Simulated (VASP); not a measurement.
# SrMg (P4mm) in VASP: further runs, part 2 of 2

VASP 6.6.1. The steps go on from the part before.

## Step 5: Single point, r2SCAN (all Mg atoms moved +0.125 Å, as atom 2 along Cartesian [0 0 1])

Contents of POSCAR:

```
SrMg
1.0
    3.9000000000      0.0000000000      0.0000000000
    0.0000000000      3.9000000000      0.0000000000
    0.0000000000      0.0000000000      3.9000000000
Sr Mg
1 1
Direct
    0.5000000000      0.5000000000      0.5000000000
    0.0000000000      0.0000000000      0.0320512821
```

Contents of INCAR.step1:

```
  ALGO = Normal
  EDIFF = 1E-4
  ENCUT = 520
  GGA = PE
  ISMEAR = 0
  LASPH = True
  LCHARG = False
  LREAL = False
  LWAVE = True
  NBANDS = 13
  NELM = 60
  PREC = Accurate
  SIGMA = 0.15
```

Contents of INCAR.step2:

```
  ALGO = Normal
  EDIFF = 1E-6
  ENCUT = 520
  ISIF = 2
  ISMEAR = 0
  ISTART = 1
  LASPH = True
  LCHARG = False
  LMIXTAU = True
  LREAL = False
  LWAVE = False
  METAGGA = R2SCAN
  NBANDS = 13
  NELM = 60
  PREC = Accurate
  SIGMA = 0.15
```

Contents of KPOINTS:

```
k-points
0
Gamma
  12 12 12
```

Potentials or basis: VASP PAW PBE potentials, release 64 (Sr_sv, Mg).

The run is started by

```console
> cat potpaw_PBE.64/Sr_sv/POTCAR potpaw_PBE.64/Mg/POTCAR > POTCAR
> cp INCAR.step1 INCAR
> mpirun -np 1 vasp_std > vasp.out
> cp INCAR.step2 INCAR
> mpirun -np 1 vasp_std > vasp.out
```

OUTCAR:

```text
EDIFF = 1E-6
   ENCUT = 520
   ISIF = 2
   ISMEAR = 0
   ISTART = 1
   LASPH = True
   LREAL = False
   METAGGA = R2SCAN
   NELM = 60
   PREC = Accurate

 ion  position               nearest neighbor table
   1  0.500  0.500  0.500-   2 3.31   2 3.31   2 3.31   2 3.31   2 3.45   2 3.45   2 3.45   2 3.45

   2  0.000  0.000  0.032-   1 3.31   1 3.31   1 3.31   1 3.31   1 3.45   1 3.45   1 3.45   1 3.45

  LATTYP: Found a simple cubic cell.
 ALAT       =     3.9000000000

  Lattice vectors:

 A1 = (   3.9000000000,   0.0000000000,   0.0000000000)
[... 564 lines left out ...]
     10       8.3209      0.00000
     11       8.4422      0.00000
     12       9.5348      0.00000
     13      10.1446      0.00000

 [... further k-points ...]
[... 5 lines left out ...]
  --------------------------------------------------------------------------------------
  -------------------------------------------------------------------------------------
  Total        2.5323078      2.5323078      2.4348581      0.0000000      0.0000000      0.0000000
  in kB       68.3964007     68.3964007     65.7643339      0.0000000      0.0000000      0.0000000
  external PRESSURE =      67.5190451 kB  Pullay stress =       0.0000000 kB

 VOLUME and BASIS-vectors are now :
 -----------------------------------------------------------------------------
  energy-cutoff  :      520.00
  volume of cell :       59.32
      direct lattice vectors                 reciprocal lattice vectors
     3.900000000  0.000000000  0.000000000     0.256410256  0.000000000  0.000000000
     0.000000000  3.900000000  0.000000000     0.000000000  0.256410256  0.000000000
     0.000000000  0.000000000  3.900000000     0.000000000  0.000000000  0.256410256

 POSITION                                       TOTAL-FORCE (eV/Angst)
 -----------------------------------------------------------------------------------
      1.95000      1.95000      1.95000        -0.000000     -0.000000      0.441424
      0.00000      0.00000      0.12500         0.000000      0.000000     -0.441424
 -----------------------------------------------------------------------------------
    total drift:                                0.000000      0.000000     -0.000269

  FREE ENERGIE OF THE ION-ELECTRON SYSTEM (eV)
  ---------------------------------------------------
  free  energy   TOTEN  =       -19.0695838304 eV

  energy  without entropy=      -19.0533034884  energy(sigma->0) =      -19.06144366
```

OUTCAR.step1:

```text
EDIFF = 1E-4
   ENCUT = 520
   GGA = PE
   ISMEAR = 0
   LASPH = True
[... 606 lines left out ...]
 -----------------------------------------------------------------------------------
      1.95000      1.95000      1.95000         0.000000      0.000000      0.408407
      0.00000      0.00000      0.12500         0.000000     -0.000000     -0.408407
 -----------------------------------------------------------------------------------
    total drift:                                0.000000      0.000000     -0.000704

  FREE ENERGIE OF THE ION-ELECTRON SYSTEM (eV)
  ---------------------------------------------------
  free  energy   TOTEN  =        -3.0070644226 eV

  energy  without entropy=       -2.9900368734  energy(sigma->0) =       -2.99855065
```

Wall time 3.9 min (1 thread of Intel Xeon 6975P-C (Granite Rapids), shared host); peak memory 0.31 GiB.

What came out:

```yaml
Free_energy: -19.0696 eV
Pressure: 6.8 GPa
Largest_force: 0.441 eV/Å
Band_gap_on_the_k_mesh: zero (bands 6 and 7 overlap by 1.72 eV)
```

Forces in eV/Å, atoms in the order of the input:
```
Sr   0.000  0.000  0.441
Mg   0.000  0.000 -0.441
```

Stress tensor (GPa, compression positive):
```
6.84 0.00 0.00
0.00 6.84 0.00
0.00 0.00 6.58
```

Caveat: the cell differs from its parent crystal (all Mg atoms moved +0.125 Å, as atom 2 along Cartesian [0 0 1]); the cell stands under pressure; the PAW data sets were made with another functional, which shifts forces and pressure a little.

## Step 6: Single point, r2SCAN (all Mg atoms moved +0.438 Å, as atom 2 along Cartesian [0 0 1])

Edit POSCAR of step 5 so:

```diff
@@ -9,2 +9,2 @@
     0.5000000000      0.5000000000      0.5000000000
-    0.0000000000      0.0000000000      0.0320512821
+    0.0000000000      0.0000000000      0.1121794872
```

Contents of INCAR.step1:

```
PREC = Accurate
ENCUT = 520
ISMEAR = 0
SIGMA = 0.15
LREAL = False
LASPH = True
NELM = 100
NBANDS = 13
GGA = PE
ALGO = Normal
EDIFF = 1E-4
LWAVE = True
LCHARG = False
```

Contents of INCAR.step2:

```
PREC = Accurate
ENCUT = 520
EDIFF = 1E-6
ISMEAR = 0
SIGMA = 0.15
LREAL = False
LASPH = True
NELM = 100
ALGO = Normal
ISIF = 2
LWAVE = False
LCHARG = False
METAGGA = R2SCAN
LMIXTAU = True
NBANDS = 13
ISTART = 1
```

Contents of KPOINTS:

```
Automatic mesh
0
Gamma
  12 12 12
```

Potentials or basis: VASP PAW PBE potentials, release 64 (Sr_sv, Mg).

The run is started by

```console
> cat potpaw_PBE.64/Sr_sv/POTCAR potpaw_PBE.64/Mg/POTCAR > POTCAR
> cp INCAR.step1 INCAR
> mpirun -np 1 vasp_std > vasp.out
> cp INCAR.step2 INCAR
> mpirun -np 1 vasp_std > vasp.out
```

OUTCAR:

```text
PREC = Accurate
   ENCUT = 520
   EDIFF = 1E-6
   ISMEAR = 0
   LREAL = False
   LASPH = True
   NELM = 100
   ISIF = 2
   METAGGA = R2SCAN
   ISTART = 1

 ion  position               nearest neighbor table
   1  0.500  0.500  0.500-   2 3.15   2 3.15   2 3.15   2 3.15   2 3.65   2 3.65   2 3.65   2 3.65

   2  0.000  0.000  0.112-   1 3.15   1 3.15   1 3.15   1 3.15   1 3.65   1 3.65   1 3.65   1 3.65

  LATTYP: Found a simple cubic cell.
 ALAT       =     3.9000000000

  Lattice vectors:

 A1 = (   3.9000000000,   0.0000000000,   0.0000000000)
[... 564 lines left out ...]
     10       8.1316      0.00000
     11       8.4920      0.00000
     12       9.6625      0.00000
     13      10.1472      0.00000

 [... further k-points ...]
[... 5 lines left out ...]
  --------------------------------------------------------------------------------------
  -------------------------------------------------------------------------------------
  Total        3.3590290      3.3590290      2.1704046      0.0000000      0.0000000      0.0000000
  in kB       90.7257387     90.7257387     58.6215714      0.0000000      0.0000000      0.0000000
  external PRESSURE =      80.0243496 kB  Pullay stress =       0.0000000 kB

 VOLUME and BASIS-vectors are now :
 -----------------------------------------------------------------------------
  energy-cutoff  :      520.00
  volume of cell :       59.32
      direct lattice vectors                 reciprocal lattice vectors
     3.900000000  0.000000000  0.000000000     0.256410256  0.000000000  0.000000000
     0.000000000  3.900000000  0.000000000     0.000000000  0.256410256  0.000000000
     0.000000000  0.000000000  3.900000000     0.000000000  0.000000000  0.256410256

 POSITION                                       TOTAL-FORCE (eV/Angst)
 -----------------------------------------------------------------------------------
      1.95000      1.95000      1.95000         0.000000      0.000000      1.452587
      0.00000      0.00000      0.43750        -0.000000     -0.000000     -1.452587
 -----------------------------------------------------------------------------------
    total drift:                                0.000000      0.000000     -0.000285

  FREE ENERGIE OF THE ION-ELECTRON SYSTEM (eV)
  ---------------------------------------------------
  free  energy   TOTEN  =       -18.7684911099 eV

  energy  without entropy=      -18.7519394039  energy(sigma->0) =      -18.76021526
```

OSZICAR.step1:

```text
N       E                     dE             d eps       ncg     rms          rms(c)
DAV:   1     0.462236625229E+02    0.46224E+02   -0.55492E+03  5104   0.767E+02
DAV:   2     0.123734155491E+00   -0.46100E+02   -0.44805E+02  6510   0.164E+02
DAV:   3    -0.266136009269E+01   -0.27851E+01   -0.27664E+01  8557   0.306E+01
DAV:   4    -0.275485964566E+01   -0.93500E-01   -0.93431E-01  6454   0.423E+00
DAV:   5    -0.275746163241E+01   -0.26020E-02   -0.26019E-02  7592   0.559E-01    0.187E+01
DAV:   6    -0.273663540401E+01    0.20826E-01   -0.18109E-02  6066   0.105E+00    0.106E+01
DAV:   7    -0.272801794795E+01    0.86175E-02   -0.27290E-02  5966   0.131E+00    0.367E-01
DAV:   8    -0.272779541346E+01    0.22253E-03   -0.20291E-03  7541   0.282E-01    0.799E-02
DAV:   9    -0.272781701941E+01   -0.21606E-04   -0.45997E-05  4562   0.480E-02
   1 F= -.27278170E+01 E0= -.27191858E+01  d E =-.172624E-01
```

Wall time 3.6 min (1 thread of Intel Xeon 6975P-C (Granite Rapids), shared host); peak memory 0.31 GiB.

What came out:

```yaml
Free_energy: -18.7685 eV
Pressure: 8.0 GPa
Largest_force: 1.453 eV/Å
Band_gap_on_the_k_mesh: zero (bands 6 and 7 overlap by 1.54 eV)
```

Forces on the atoms (eV/Å):
```
Sr   0.000  0.000  1.453
Mg   0.000  0.000 -1.453
```

Levels at points of the mesh, in eV from the Fermi level:
```
           k point  band 4  band 5  band 6  band 7  band 8  band 9
(0.00, 0.00, 0.00)  -18.28   -5.48    0.74    0.76    4.60    4.60
(0.50, 0.00, 0.00)  -18.25   -2.77   -2.46    1.91    2.48    2.77
(0.00, 0.00, 0.50)  -18.26   -2.98   -2.32    1.80    2.70    2.70
(0.50, 0.50, 0.00)  -18.22   -2.53    0.13    0.13    0.81    3.76
(0.00, 0.50, 0.50)  -18.23   -2.40   -0.07    0.11    0.86    3.35
(0.50, 0.50, 0.50)  -18.48   -1.01   -0.80   -0.80    1.58    4.07
```

Caveat: the cell differs from its parent crystal (all Mg atoms moved +0.438 Å, as atom 2 along Cartesian [0 0 1]); the cell stands under pressure; the PAW data sets were made with another functional, which shifts forces and pressure a little.

## Step 7: The runs side by side

```tsv
cell	gap on the mesh (eV)	pressure (GPa)	largest force (eV/Å)
as given, atomic positions A	none	8.4	1.62
as given, atomic positions B	none	7.7	1.27
as given, atomic positions C	none	7.1	0.87
as given, atomic positions D	none	6.8	0.44
as given, atomic positions E	none	8.0	1.45
```

Alike in all rows: task single point; level r2SCAN; potentials or basis VASP PAW PBE potentials, release 64 (Sr_sv, Mg); no spin polarisation; k mesh 12 × 12 × 12; cutoff (eV) 520; smearing gaussian 0.15 eV.

Caveats: the cell stands under pressure; the PAW data sets were made with another functional, which shifts forces and pressure a little.

Total energies depend on the potentials used, so only differences within one code and one set of settings carry meaning.
